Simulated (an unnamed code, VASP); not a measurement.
# Cross-check of SiS2 between VASP and the unnamed code, part 2 of 2

One calculation is typed for both programs; each brings its own data sets. How far apart do they land? Of the first pair: The structure shown is the start of the unnamed-code relaxation below; VASP solves that cell, so the two are compared at the walk's first step.

VASP 6.6.1 and the unnamed code.

So far: Set-up; the unnamed code: relaxation, PBE; VASP: single point, PBE, start cell, pair 1.

## (3) VASP: single point, PBE, start cell, pair 1 (continued)

Level of this step: PBE; plane waves and PAW (S, Si) (VASP).

Numbers of over 12 decimals in the logs are rounded to 6 here.

OUTCAR, selected parts (step 3):

```text
ion  position               nearest neighbor table
   1  0.000  0.000  0.368-   3 2.18   3 2.18
   2  0.500  0.500  0.274-   3 2.18   3 2.18
   3  0.000  0.500  0.321-   2 2.18   1 2.18   2 2.18   1 2.18

  LATTYP: Found a simple tetragonal cell.
 ALAT       =     3.4017510000
 C/A-ratio  =     8.6079195685

 Subroutine GETGRP returns: Found  8 space group operations
 (whereof  4 operations were pure point group operations)

The static configuration has the point symmetry C_2v.
 The point group associated with its full space group is D_2d.

 Found     15 irreducible k-points:

   k-points           NKPTS =     15   k-points in BZ     NKDIM =     15   number of bands    NBANDS=     14

   dimension x,y,z NGX =    24 NGY =   24 NGZ =  192
   dimension x,y,z NGXF=    48 NGYF=   48 NGZF=  384

   ENCUT  =  400.0 eV  29.40 Ry    5.42 a.u.   5.55  5.55 47.75*2*pi/ulx,y,z

   NELECT =      16.0000    total number of electrons

 k-points in reciprocal lattice and weights: Automatic mesh
   0.00000000  0.00000000  0.00000000       0.016
   0.12500000  0.00000000  0.00000000       0.062
   0.25000000  0.00000000  0.00000000       0.062
   0.37500000  0.00000000  0.00000000       0.062
   0.50000000  0.00000000  0.00000000       0.031
   0.12500000  0.12500000  0.00000000       0.062
   0.25000000  0.12500000  0.00000000       0.125
   0.37500000  0.12500000  0.00000000       0.125
   0.50000000  0.12500000  0.00000000       0.062
[...]
0.50000000  0.37500000  0.00000000       0.062
   0.50000000  0.50000000  0.00000000       0.016

 dipolmoment           0.000000      0.000000      0.000004 electrons x Angstroem

 average (electrostatic) potential at core
       1 -94.9783       2 -94.9784       3 -94.1316

 E-fermi :  -2.8892

 k-point     1 :       0.0000    0.0000    0.0000
  band No.  band energies     occupation
    ...
      4      -7.1084      2.00000
      5      -7.1084      2.00000
      6      -6.1563      2.00000
      7      -4.2992      2.00000
      8      -4.2991      2.00000
      9      -2.0487      0.00000
     10      -1.6246      0.00000
     11       1.0781      0.00000
     12       1.4605      0.00000
     13       1.8360      0.00000
    ...

 k-point     2 :       0.1250    0.0000    0.0000
  band No.  band energies     occupation
    ...
      4      -7.8491      2.00000
      5      -7.0410      2.00000
      6      -6.1467      2.00000
      7      -4.7748      2.00000
      8      -4.2326      2.00000
      9      -1.7785      0.00000
     10      -0.6920      0.00000
     11       1.2782      0.00000
     12       1.4102      0.00000
     13       2.0459      0.00000
    ...

 k-point     3 :       0.2500    0.0000    0.0000
  band No.  band energies     occupation
    ...
      4      -8.4027      2.00000
      5      -6.8692      2.00000
      6      -6.5505      2.00000
      7      -5.3683      2.00000
      8      -4.0606      2.00000
      9      -1.5418      0.00000
     10       0.3560      0.00000
     11       1.3580      0.00000
     12       1.8351      0.00000
     13       2.3217      0.00000
    ...

  Total       -0.6843943     -0.6843943     -0.9960928      0.0000000      0.0000000      0.0000000
  in kB       -3.2360202     -3.2360202     -4.7098233      0.0000000      0.0000000      0.0000000
  external PRESSURE =      -3.7272879 kB  Pullay stress =       0.0000000 kB

  energy-cutoff  :      400.00
  volume of cell :      338.85
      direct lattice vectors                 reciprocal lattice vectors
     3.401751000  0.000000000  0.000000000     0.293966254  0.000000000  0.000000000
     0.000000000  3.401751000  0.000000000     0.000000000  0.293966254  0.000000000
     0.000000000  0.000000000 29.281999000     0.000000000  0.000000000  0.034150674

 POSITION                                       TOTAL-FORCE (eV/Angst)
 -----------------------------------------------------------------------------------
      0.00000      0.00000     10.77549         0.000000      0.000000     -0.356517
      1.70087      1.70087      8.03449         0.000000      0.000000      0.356517
      0.00000      1.70087      9.40499         0.000000      0.000000      0.000000
 -----------------------------------------------------------------------------------
    total drift:                                0.000264      0.000296     -0.000120

  FREE ENERGIE OF THE ION-ELECTRON SYSTEM (eV)
  ---------------------------------------------------
  free  energy   TOTEN  =       -15.4108503753 eV

  energy  without entropy=      -15.4108503724  energy(sigma->0) =      -15.41085037

 vacuum level on the upper side and lower side of the slab         1.826         1.826

 total charge
# of ion       s       p       d       tot
------------------------------------------
    1        1.347   2.391   0.000   3.738
    2        1.347   2.391   0.000   3.738
    3        0.705   0.820   0.000   1.525
--------------------------------------------------
tot          3.399   5.602   0.000   9.001

[... 3 further parts left out ...]
```

## (4) Comparison

Known differences besides the potentials themselves: the unnamed code cuts the interaction across the vacuum, VASP repeats the sheet with a dipole correction (LDIPOL); the cutoff is 420 eV in the unnamed code and 400 eV in VASP. Total energies have different zeros and are not compared.

Forces (eV/Å; atoms numbered as in POSCAR):

| atom | unnamed code x, y, z | VASP x, y, z |
| --- | --- | --- |
| S1 | 0.000, 0.000, -0.323 | 0.000, 0.000, -0.357 |
| S2 | 0.000, 0.000, 0.323 | 0.000, 0.000, 0.357 |
| Si3 | 0.000, 0.000, 0.000 | 0.000, 0.000, 0.000 |

The forces differ by 16 meV/Å r.m.s., which is 9.3 % of the r.m.s. force of 0.168 eV/Å (both taken over all components). Where the cell holds vacuum, a pressure given here is an average over it and none of the material.

## (5) the unnamed code: relaxation, PBE

This run makes the geometry at which the two programs are then compared.

The structure compared here is the end of the unnamed-code relaxation.

This is the run of step 2 again, met here at its other cell.

## (6) VASP: single point, PBE, relaxed cell, pair 2

The same cell, functional, mesh and smearing now go to VASP, with its own data sets.

File INCAR:

```
SYSTEM = SiS2
PREC = Accurate
ENCUT = 400
EDIFF = 1E-06
NELM = 120
ISMEAR = -1
SIGMA = 0.05
LREAL = .FALSE.
ALGO = Normal
GGA = PE
NBANDS = 14
LORBIT = 11
LWAVE = .FALSE.
LCHARG = .FALSE.
ISIF = 2
LDIPOL = .TRUE.
IDIPOL = 3
DIPOL = 0.5 0.5 0.321
LVHAR = .TRUE.
LASPH = .TRUE.
GGA_COMPAT = .FALSE.
EFERMI = MIDGAP
NELMDL = -8
KPAR = 2
```

File POSCAR:

```
SiS2
1.0
    3.3840845497      0.0000000000      0.0000000000
    0.0000000000      3.3840845497      0.0000000000
    0.0000000000      0.0000000000     29.2819991728
S Si
2 1
Direct
    0.0000000000      0.0000000000      0.3674000449
    0.5000000000      0.5000000000      0.2749731560
    0.0000000000      0.5000000000      0.3211866005
```

File KPOINTS:

```
Automatic mesh
0
Gamma
8 8 1
0 0 0
```

PAW data sets: S and Si (PBE family, release 64).

The run is started by

```console
mpirun -np 2 vasp_std
```

Output:

```text
[... set-up lines as in an earlier step ...]
 entering main loop
       N       E                     dE             d eps       ncg     rms          rms(c)
DAV:   1     0.116230509606E+03    0.11623E+03   -0.40396E+03   420   0.617E+02
DAV:   2     0.612779158565E+00   -0.11562E+03   -0.10622E+03   744   0.133E+02
DAV:   3    -0.153415897689E+02   -0.15954E+02   -0.15768E+02   546   0.634E+01
DAV:   4    -0.158468589822E+02   -0.50527E+00   -0.50391E+00   588   0.136E+01
[...]
DAV:  23    -0.154215216217E+02   -0.55082E-05   -0.29570E-07   410   0.264E-03    0.304E-03
DAV:  24    -0.154215247024E+02   -0.30807E-05   -0.96410E-08   426   0.192E-03    0.860E-04
DAV:  25    -0.154215251487E+02   -0.44629E-06   -0.25501E-08   444   0.803E-04
   1 F= -.15421525E+02 E0= -.15421525E+02  d E =-.327638E-08
```

Parts of OUTCAR (step 6):

```text
  Total       -0.0809873     -0.0809873     -0.1119832      0.0000000      0.0000000      0.0000000
  in kB       -0.3869408     -0.3869408     -0.5350328      0.0000000      0.0000000      0.0000000
  external PRESSURE =      -0.4363048 kB  Pullay stress =       0.0000000 kB

 POSITION                                       TOTAL-FORCE (eV/Angst)
 -----------------------------------------------------------------------------------
      0.00000      0.00000     10.75821         0.000000      0.000000     -0.034344
      1.69204      1.69204      8.05176         0.000000      0.000000      0.034344
      0.00000      1.69204      9.40499         0.000000      0.000000      0.000000
 -----------------------------------------------------------------------------------
    total drift:                                0.000000     -0.000000      0.000079

  FREE ENERGIE OF THE ION-ELECTRON SYSTEM (eV)
  ---------------------------------------------------
  free  energy   TOTEN  =       -15.4215251487 eV

  energy  without entropy=      -15.4215251455  energy(sigma->0) =      -15.42152515

[... 1 part as in an earlier step ...]

[... 2 further parts left out ...]
[key lines of the parts left out:]
E-fermi :  -2.8769
```

## (7) Comparison

Both answers:

| quantity | unnamed code | VASP | difference |
| --- | --- | --- | --- |
| gap on the k mesh (eV) | 1.694 | 1.718 | -0.024 |

The largest component of a force difference here is 35 meV/Å. A gap on the mesh is an upper bound, since the band edges may lie between its points. Where the cell holds vacuum, a pressure given here is an average over it and none of the material.

## (8) Results

| Item | Value |
| --- | --- |
| r.m.s. force difference (single point, PBE, start cell, pair 1) | 16 meV/Å |
| r.m.s. force difference (single point, PBE, relaxed cell, pair 2) | 16 meV/Å |

In words: The r.m.s. force difference is 16 meV/Å (single point, PBE, relaxed cell, pair 2), beyond the 12 meV/Å picked in this series as the mark of a large difference. What causes the difference of the single point, PBE, start cell, pair 1 pair stays open here. What causes the difference of the single point, PBE, relaxed cell, pair 2 pair stays open here. Such differences can come from data sets, numerical settings and the points named under the comparisons, not from the functional's error against experiment.

[Lines on the potential files, build, host, timing and source positions are cut from VASP's logs without a mark.]

[Logs are printed without paths, hosts, clocks, repeated set-up lines and the standing remarks that a program may print on its own settings, such as how far it seeks lower states.]

[Hosts, paths, dates, database ids (printed as entryN), source tags and the programs' standing remarks are cut or masked in the printed files.]

[VASP runs that did not converge can be left out without a line of their own.]
